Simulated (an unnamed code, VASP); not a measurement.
# MgH2O2 in two plane-wave programs

One calculation is typed for both programs; each brings its own data sets. How far apart do they land? The cell is taken from a series of runs on this material, whose earlier steps may have relaxed, scaled, displaced or heated it; both programs get it as it stands.

Main program and level: unnamed code; plane waves, with VASP 6.6.1 beside it; PBE.

## Step 1: The structure

The cell holds 5 atoms: 1 Mg, 2 O and 2 H. Cell: a = 3.249 Å, b = 3.202 Å, c = 19.000 Å, α = 90.0°, β = 90.0°, γ = 59.5°. Vacuum lies along c.

## Step 2: unnamed code: single point, PBE

The unnamed code runs on its default PAW (the set named soft_2) files.

With cell and atoms fixed, the geometry can't cause a difference; cores, projectors, grids and the points listed under the comparison can.

The input, input.yaml:

```yaml
crystal:
  lattice:
    - [3.2487471238, -0.0212432131, 0.0]
    - [1.6429485374, 2.7478185895, 0.0]
    - [0.0, 0.0, 19.0]
  atoms:
    - { symbol: Mg, position: [0.2951375562, 0.3662858038, 0.5] }
    - { symbol: O, position: [-0.0381750281, 0.0329675357, 0.5544054156] }
    - { symbol: O, position: [0.6284558243, 0.6995983881, 0.4455945844] }
    - { symbol: H, position: [0.9616423071, 0.0330861194, 0.6051328591] }
    - { symbol: H, position: [0.6283372406, 0.6997810529, 0.3948671409] }
kpoints:
  mp_grid: { grid: [10, 10, 1] }
scf:
  occupations: { method: fixed }
hamiltonian:
  xc: pbe
  pseudopotentials: { kind: paw }
output:
  optics:
    e_range: [0, 10]
    de: 0.05
    sigma: 0.1
    nscf_kmesh: { grid: [14, 14, 1] }
    bands: { spectra_wanted_up_to: 10 }
```

Run with:

```
> dft run input.yaml --threads 4 --pin off --max-ram 8192MiB --backend cpu --events-out ev --progress --plain --runs-dir out
```

Numbers of over 12 decimals in the logs are rounded to 6 here.

The program printed:

```text
Engine: dft, x86_64-unknown-linux-gnu
Pseudopotentials: kind: paw
Pseudopotential: Mg, paw, valence charge 10, recommended cutoff 420 eV (normal), Mg.paw
Pseudopotential: O, paw, valence charge 6, recommended cutoff 420 eV (normal), O.paw
Pseudopotential: H, paw, valence charge 1, recommended cutoff 420 eV (normal), H.paw
Functional definition: PBE
  parameter kappa = 0.804
  parameter beta = 0.066725
  exchange = pbe_x(kappa = kappa, mu = beta*pi^2/3)
  correlation = pbe_c(beta = beta)
Crystal: 5 atoms, lattice volume = 170.276 Å³
Basis set: ecut = 420 eV, 3383 PW (Γ)
Bands: 17, of which v1, the nominal top of the filled ones, is band 12 counted from 1 (11 counted from 0)
Symmetry: 1 space group operations
Space group: P1 (ITA 1), of the structure as read, at distance tolerance 5.5e-5 Å
k-points: 52 of 100 (time reversal used)
Non-local potential: Mg, projectors of the file, l = 0: 3, l = 1: 2, l = 2: 1
Non-local potential: O, projectors of the file, l = 0: 2, l = 1: 2, l = 2: 1
Non-local potential: H, projectors of the file, l = 0: 2, l = 1: 1
PAW form: soft (Blöchl's): semilocal exchange-correlation on the pseudo side does not see the compensation charge
PAW one-centre angular grid: Mg, 110 points (default); XC on 64 Gauss nodes
PAW one-centre angular grid: O, 110 points (default); XC on 64 Gauss nodes
PAW one-centre angular grid: H, 110 points (default); XC on 64 Gauss nodes
Initial density: superposition of atomic densities (neutral atoms: chi_scale 0, normalization atom), corrected by the library's trained network
Initial wavefunctions: pseudopotential atomic-orbital guess
Functional: x = pbe(κ = 0.804, μ = 0.219515), c = pbe(β = 0.066725)
SCF iter   1: F=—  HF=-3094.006595 eV  |F-HF|=—  |Δ(HF+E_count)|=         —  Δρ=9.56e-4  dr2=4.03e-3  ethr=1.77e-3  ⟨swp⟩=4.7  Hψ=3817  notcnv=0  defer=154
preconditioner: auto → none  [insulator: Δε(μ)=3.423 eV  Ē_g=13.459 eV  n_scr=10 (ndim 8)  ℏωp=11.4 eV  f_vac=0.709  ε∞_Penn≈1.7]
SCF iter   2: F=—  HF=-3094.006975 eV  |F-HF|=—  |Δ(HF+E_count)|=   3.81e-4  Δρ=6.61e-4  dr2=1.02e-3  ethr=1.68e-5  ⟨swp⟩=3.3  Hψ=2006  notcnv=0  defer=156
SCF iter   3: F=—  HF=-3094.006978 eV  |F-HF|=—  |Δ(HF+E_count)|=   2.78e-6  Δρ=7.19e-4  dr2=7.84e-4  ethr=4.25e-6  ⟨swp⟩=3.0  Hψ=1451  notcnv=0  defer=156
SCF iter   4: F=—  HF=-3094.006791 eV  |F-HF|=—  |Δ(HF+E_count)|=   1.87e-4  Δρ=5.44e-5  dr2=3.61e-6  ethr=3.27e-6  ⟨swp⟩=2.4  Hψ=1323  notcnv=0  defer=156
SCF iter   5: F=—  HF=-3094.006794 eV  |F-HF|=—  |Δ(HF+E_count)|=   3.66e-6  Δρ=2.17e-5  dr2=5.18e-7  ethr=1.51e-8  ⟨swp⟩=2.0  Hψ=1560  notcnv=0  defer=156
SCF iter   6: F=—  HF=-3094.006792 eV  |F-HF|=—  |Δ(HF+E_count)|=   2.79e-6  Δρ=1.10e-5  dr2=1.64e-7  ethr=2.16e-9  ⟨swp⟩=2.0  Hψ=1596  notcnv=0  defer=156
SCF iter   7: F=—  HF=-3094.006792 eV  |F-HF|=—  |Δ(HF+E_count)|=   2.64e-8  Δρ=3.03e-6  dr2=8.82e-9  ethr=6.85e-10  ⟨swp⟩=2.0  Hψ=1248  notcnv=0  defer=156
SCF iter   8: F=—  HF=-3094.006792 eV  |F-HF|=—  |Δ(HF+E_count)|=   4.06e-9  Δρ=6.62e-7  dr2=4.36e-10  ethr=3.67e-11  ⟨swp⟩=2.0  Hψ=1404  notcnv=0  defer=156
SCF iter   9: F=—  HF=-3094.006792 eV  |F-HF|=—  |Δ(HF+E_count)|=  2.20e-10  Δρ=1.42e-7  dr2=1.68e-11  ethr=1.82e-12  ⟨swp⟩=2.0  Hψ=1456  notcnv=0  defer=156
SCF iter  10: F=-3094.006792 eV  HF=-3094.006792 eV  |F-HF|=1.32e-11  |Δ(HF+E_count)|=  4.91e-11  Δρ=3.47e-8  dr2=8.17e-13  ethr=1.00e-12  ⟨swp⟩=10.3  Hψ=3960  notcnv=0
SCF 1 converged in 10 iterations: F = -3094.006792 eV  dr2 = 8.17e-13
  greatest PAW one-centre occupation: 1.000 electrons in one spin orbital (limit 2), on the Mg atom at site 0 (counted from 0), in its partial waves of l = 0
NSCF: frozen V_eff on 100 k-points
NSCF: frozen V_eff on 1 k-points
[...]
output.optics: what the bands over the 30 summed would add to eps1, eps2 and the energy-loss function is held between a lower and an upper bound (11 Lanczos steps). eps1, eps2 and their loss function (loss_summed_bands) are given on every row as the summed bands alone make them. Along an axis, on a row where the two bounds hold the loss function to about 1 % of the greater of itself and 0.5 % of |1/eps|, its cell (loss_completed) is given, with the completed eps1 and eps2 that it is formed of (a cell that is left empty reads nan in the table and null in the record). The two bounds hold it so along every axis on all 201 rows up to 10.000 eV. [rest of the remark cut]
SCF converged after 10 iterations
Free energy (F): -3094.006792 eV
Harris-Foulkes:  -3094.006792 eV  (|F-HF|=1.32e-11)
Internal energy: -3094.006792 eV  (E = F + TS)
E sigma→0 (E₀):  -3094.006792 eV
Fermi energy:    -2.791151 eV
--- Per-component energies (eV) ---
  E_band       = -541.347320
  E_kinetic    = 457.449537
  E_local      = -14646.864674  (includes V_loc(G=0)·N_el)
  E_nonlocal   = 194.671892
  E_hartree    = 6902.440721
  E_xc         = -195.346334
  E_vxc        = -249.849250  (∫ρ·V_xc dr)
  E_paw        = -610.506460  (= ΣΔE_a)
  E_vpaw       = -101.638766  (= ΣTr[D̂ρ^β])
  E_aug_tail   = 0.002482  (compensation charges beyond the density's cutoff)
  E_ewald      = 4804.146042
  E_smearing   = -0.000000  (= −TS)
  E_closure    = 0.000000  (closes the sum)
  Σ components = -3094.006792   (vs F -3094.006792, Δ=0.00e0)
--- Band table (eV; the first three rows and the last of 52) ---
  k-point 0: bands = [... 8 lower, -3.3803, -3.3240, -2.8396, -2.7912, 0.5855, 1.0171, 2.0012, 2.8991, ... 1 higher]
  k-point 1: bands = [... 8 lower, -3.5199, -3.4362, -3.0680, -2.8677, 0.8462, 1.1947, 2.2105, 3.0929, ... 1 higher]
  k-point 2: bands = [... 8 lower, -4.0265, -3.6226, -3.5747, -2.9443, 1.5073, 1.7187, 2.8204, 3.6635, ... 1 higher]
  k-point 51: bands = [... 8 lower, -5.2007, -4.5789, -3.7949, -3.0864, 4.5456, 4.8859, 5.5733, 5.6453, ... 1 higher]
```

Elapsed: 13 s, on 4 threads of AMD EPYC 9R45 (Zen 5), shared host; peak memory 1.2 GiB.

The column dr2 measures how far the density is from self-consistency, as an energy; F and HF (Harris–Foulkes) agree once it is small.

## Step 3: VASP: single point, PBE

The same cell, functional and mesh now go to VASP, with its own data sets.

Lines of VASP's logs that name or quote its potential files are left out.

The input, INCAR:

```
ALGO = Normal ; EDIFF = 1E-7
ENCUT = 520 ; GGA = PE
ISIF = 2 ; ISMEAR = 0
LASPH = True ; LCHARG = False
LREAL = False ; LWAVE = False
NBANDS = 16 ; NELM = 60
PREC = Accurate ; SIGMA = 0.01
```

The input, POSCAR:

```
MgH2O2
1.0
    3.2487471238     -0.0212432131      0.0000000000
    1.6429485374      2.7478185895      0.0000000000
    0.0000000000      0.0000000000     19.0000000000
Mg O H
1 2 2
Direct
    0.2951375562      0.3662858038      0.5000000000
   -0.0381750281      0.0329675357      0.5544054156
    0.6284558243      0.6995983881      0.4455945844
    0.9616423071      0.0330861194      0.6051328591
    0.6283372406      0.6997810529      0.3948671409
```

The input, KPOINTS:

```
k-points
0
Gamma
  10 10 1
```

The projector-augmented-wave data sets are Mg, O and H (PBE family, release 64).

Run with:

```
> mpirun -np 1 vasp_std > vasp.out
```

The program printed:

```text
[banner, memory and clock lines left out]
POSCAR found type information on POSCAR MgO H
 POSCAR found :  3 types and       5 ions
 LDA part: xc-table for (Slater+PW92), standard interpolation
 POSCAR, INCAR and KPOINTS ok, starting setup
 FFT: planning ... GRIDC
 FFT: planning ... GRID_SOFT
 FFT: planning ... GRID
 WAVECAR not read
 entering main loop
N       E                     dE             d eps       ncg     rms          rms(c)
DAV:   1     0.123533351172E+03    0.12353E+03   -0.59059E+03  1688   0.742E+02
DAV:   2    -0.138108744159E+02   -0.13734E+03   -0.12141E+03  2624   0.183E+02
DAV:   3    -0.309070258852E+02   -0.17096E+02   -0.16976E+02  2160   0.777E+01
DAV:   4    -0.311253017254E+02   -0.21828E+00   -0.21820E+00  2000   0.108E+01
DAV:   5    -0.311273946095E+02   -0.20929E-02   -0.20928E-02  2200   0.981E-01    0.112E+01
DAV:   6    -0.271133660821E+02    0.40140E+01   -0.11307E+01  2208   0.236E+01    0.375E+00
DAV:   7    -0.270358197344E+02    0.77546E-01   -0.11184E+00  2128   0.442E+00    0.272E+00
DAV:   8    -0.268608483444E+02    0.17497E+00   -0.33835E-01  2192   0.438E+00    0.986E-01
DAV:   9    -0.268110654529E+02    0.49783E-01   -0.12269E-01  2248   0.227E+00    0.286E-01
DAV:  10    -0.267934443641E+02    0.17621E-01   -0.10450E-02  2200   0.682E-01    0.132E-01
DAV:  11    -0.267908048290E+02    0.26395E-02   -0.14916E-03  2184   0.241E-01    0.956E-02
DAV:  12    -0.267921562815E+02   -0.13515E-02   -0.20299E-03  1816   0.256E-01    0.372E-02
DAV:  13    -0.267934138800E+02   -0.12576E-02   -0.11992E-04  1800   0.605E-02    0.203E-02
DAV:  14    -0.267948306185E+02   -0.14167E-02   -0.16701E-04  1664   0.701E-02    0.909E-03
DAV:  15    -0.267953278329E+02   -0.49721E-03   -0.72093E-05  1744   0.432E-02    0.647E-03
DAV:  16    -0.267954115636E+02   -0.83731E-04   -0.79184E-06  1912   0.167E-02    0.293E-03
DAV:  17    -0.267955560855E+02   -0.14452E-03   -0.11304E-05  1696   0.154E-02    0.247E-03
DAV:  18    -0.267955798179E+02   -0.23732E-04   -0.15892E-06  1944   0.827E-03    0.229E-03
DAV:  19    -0.267955949699E+02   -0.15152E-04   -0.72043E-07  1760   0.535E-03    0.397E-04
DAV:  20    -0.267955977590E+02   -0.27891E-05   -0.45322E-08  1448   0.147E-03    0.348E-04
DAV:  21    -0.267955983952E+02   -0.63622E-06   -0.21227E-08  1336   0.897E-04    0.995E-05
DAV:  22    -0.267955985490E+02   -0.15381E-06   -0.52573E-09  1408   0.419E-04    0.579E-05
DAV:  23    -0.267955985773E+02   -0.28302E-07   -0.83864E-10  1384   0.159E-04
   1 F= -.26795599E+02 E0= -.26795599E+02  d E =-.370942E-78
```

Parts of OUTCAR (step 3):

```text
 ion  position               nearest neighbor table
   1  0.295  0.366  0.500-   2 2.11   3 2.11   3 2.13   2 2.13   2 2.13   3 2.13
   2  0.962  0.033  0.554-   4 0.96   1 2.11   1 2.13   1 2.13
   3  0.628  0.700  0.446-   5 0.96   1 2.11   1 2.13   1 2.13
   4  0.962  0.033  0.605-   2 0.96
   5  0.628  0.700  0.395-   3 0.96

----------------------------------------------------------------------------------------

  volume of cell :     170.2755

  direct lattice vectors                    reciprocal lattice vectors
     3.248747124 -0.021243213  0.000000000     0.306612216 -0.183326546  0.000000000
     1.642948537  2.747818590  0.000000000     0.002370400  0.362507758  0.000000000
     0.000000000  0.000000000 19.000000000     0.000000000  0.000000000  0.052631579

 Following reciprocal coordinates:
            Coordinates               Weight
  0.000000  0.000000  0.000000      1.000000
  0.100000  0.000000  0.000000      2.000000
  0.200000  0.000000  0.000000      2.000000
  0.300000 -0.000000  0.000000      2.000000
  0.400000 -0.000000  0.000000      2.000000
  0.500000 -0.000000  0.000000      1.000000
 -0.000000  0.100000  0.000000      2.000000
  0.100000  0.100000  0.000000      2.000000
  0.200000  0.100000  0.000000      2.000000
  0.300000  0.100000  0.000000      2.000000
  0.400000  0.100000  0.000000      2.000000
  0.500000  0.100000  0.000000      2.000000
 -0.400000  0.100000  0.000000      2.000000
 -0.300000  0.100000  0.000000      2.000000
 -0.200000  0.100000  0.000000      2.000000
 -0.100000  0.100000  0.000000      2.000000
 -0.000000  0.200000  0.000000      2.000000
  0.100000  0.200000  0.000000      2.000000
  0.200000  0.200000  0.000000      2.000000
  0.300000  0.200000  0.000000      2.000000
[...]
15       6.9336      0.00000
     16       7.2767      0.00000

 k-point    13 :      -0.4000    0.1000    0.0000
  band No.  band energies     occupation
      1     -20.7778      2.00000
      2     -20.6392      2.00000
      3      -8.7184      2.00000
      4      -8.1793      2.00000
      5      -5.8440      2.00000
      6      -5.2191      2.00000
      7      -4.5821      2.00000
      8      -3.9084      2.00000
      9       3.6132      0.00000
     10       3.8335      0.00000
     11       5.2145      0.00000
     12       5.5333      0.00000
     13       5.5948      0.00000
     14       6.1141      0.00000
     15       6.9720      0.00000
     16       7.2178      0.00000

 k-point    14 :      -0.3000    0.1000    0.0000
  band No.  band energies     occupation
      1     -20.8853      2.00000
      2     -20.6377      2.00000
      3      -8.9699      2.00000
      4      -7.9580      2.00000
      5      -5.5628      2.00000
      6      -5.0698      2.00000
      7      -4.4483      2.00000
      8      -3.8430      2.00000
      9       2.4059      0.00000
     10       2.5199      0.00000
     11       3.8554      0.00000
     12       4.6083      0.00000
     13       5.4452      0.00000
     14       6.8856      0.00000
     15       7.0525      0.00000
     16       7.2705      0.00000

 k-point    15 :      -0.2000    0.1000    0.0000
  band No.  band energies     occupation
      1     -21.0292      2.00000
      2     -20.6654      2.00000
      3      -9.2335      2.00000
      4      -7.7619      2.00000
      5      -5.0482      2.00000
      6      -4.7829      2.00000
      7      -4.2404      2.00000
      8      -3.7365      2.00000
      9       1.3655      0.00000
     10       1.5023      0.00000
     11       2.7113      0.00000
     12       3.5198      0.00000
     13       4.3392      0.00000
     14       5.8310      0.00000
     15       6.4105      0.00000
     16       7.3285      0.00000

 [... further k-points ...]

------------------------ aborting loop because EDIFF is reached ----------------------------------------

  FORCE on cell =-STRESS in cart. coord.  units (eV):
  Direction    XX          YY          ZZ          XY          YZ          ZX
  --------------------------------------------------------------------------------------
  augment    14.89687    14.92346    11.69393    -0.00013    -0.01357     0.00030
  -------------------------------------------------------------------------------------
  Total       -1.0139249     -0.4544083      0.0356053      0.0009705      0.0144015     -0.0003412
  in kB       -9.5403464     -4.2756745      0.3350214      0.0091322      0.1355083     -0.0032100
  external PRESSURE =      -4.4936665 kB  Pullay stress =       0.0000000 kB

 VOLUME and BASIS-vectors are now :
 -----------------------------------------------------------------------------
  energy-cutoff  :      520.00
  volume of cell :      170.28
      direct lattice vectors                 reciprocal lattice vectors
     3.248747124 -0.021243213  0.000000000     0.306612216 -0.183326546  0.000000000
     1.642948537  2.747818590  0.000000000     0.002370400  0.362507758  0.000000000
     0.000000000  0.000000000 19.000000000     0.000000000  0.000000000  0.052631579

 POSITION                                       TOTAL-FORCE (eV/Angst)
 -----------------------------------------------------------------------------------
      1.56062      1.00022      9.50000        -0.000046     -0.000082      0.000021
      3.17889      0.07016     10.53370        -0.000134      0.018704     -0.237919
      3.19110      1.90902      8.46630         0.000005     -0.017940      0.237924
      3.17849      0.07049     11.49752         0.000039     -0.006240      0.151576
      3.19101      1.90952      7.50248         0.000135      0.005558     -0.151602
 -----------------------------------------------------------------------------------
    total drift:                                0.000156      0.000588      0.000001

  FREE ENERGIE OF THE ION-ELECTRON SYSTEM (eV)
  ---------------------------------------------------
  free  energy   TOTEN  =       -26.7955985773 eV

  energy  without entropy=      -26.7955985773  energy(sigma->0) =      -26.79559858

[... 9 further parts left out ...]
```

## Step 4: Comparison

Known differences besides the potentials themselves: fixed occupations in the unnamed code, narrow Gaussian smearing in VASP; the data sets hold 24 valence electrons in the unnamed code (on its default PAW (the set named soft_2) files) and 16 in VASP; the cutoff is 420 eV in the unnamed code and 520 eV in VASP. Total energies have different zeros and are not compared.

Compared:

```csv
quantity,unnamed code,VASP,difference
gap on the k mesh (eV),3.377,3.351,+0.026
```

A gap on the mesh is an upper bound, since the band edges may lie between its points. Where the cell holds vacuum, a pressure given here is an average over it and none of the material.

## Step 5: Outcome

- difference in gap on the k mesh (single point, PBE): 0.026 eV

**Reading.** The difference in gap on the k mesh is 0.026 eV (single point, PBE), within the 0.08 eV picked in this series as the mark of a large difference. The data sets hold unlike numbers of valence electrons (24 in the unnamed code and 16 in VASP), so part of the differences may come from the potentials. Such differences can come from data sets, numerical settings and the points named under the comparisons, not from the functional's error against experiment.

[Lines on the potential files, build, host, timing and source positions are cut from VASP's logs without a mark.]

[Logs are printed without paths, hosts, clocks, repeated set-up lines and the standing remarks that a program may print on its own settings, such as how far it seeks lower states.]

[Hosts, paths, dates, database ids (printed as entryN), source tags and the programs' standing remarks are cut or masked in the printed files.]

[VASP runs that did not converge can be left out without a line of their own.]
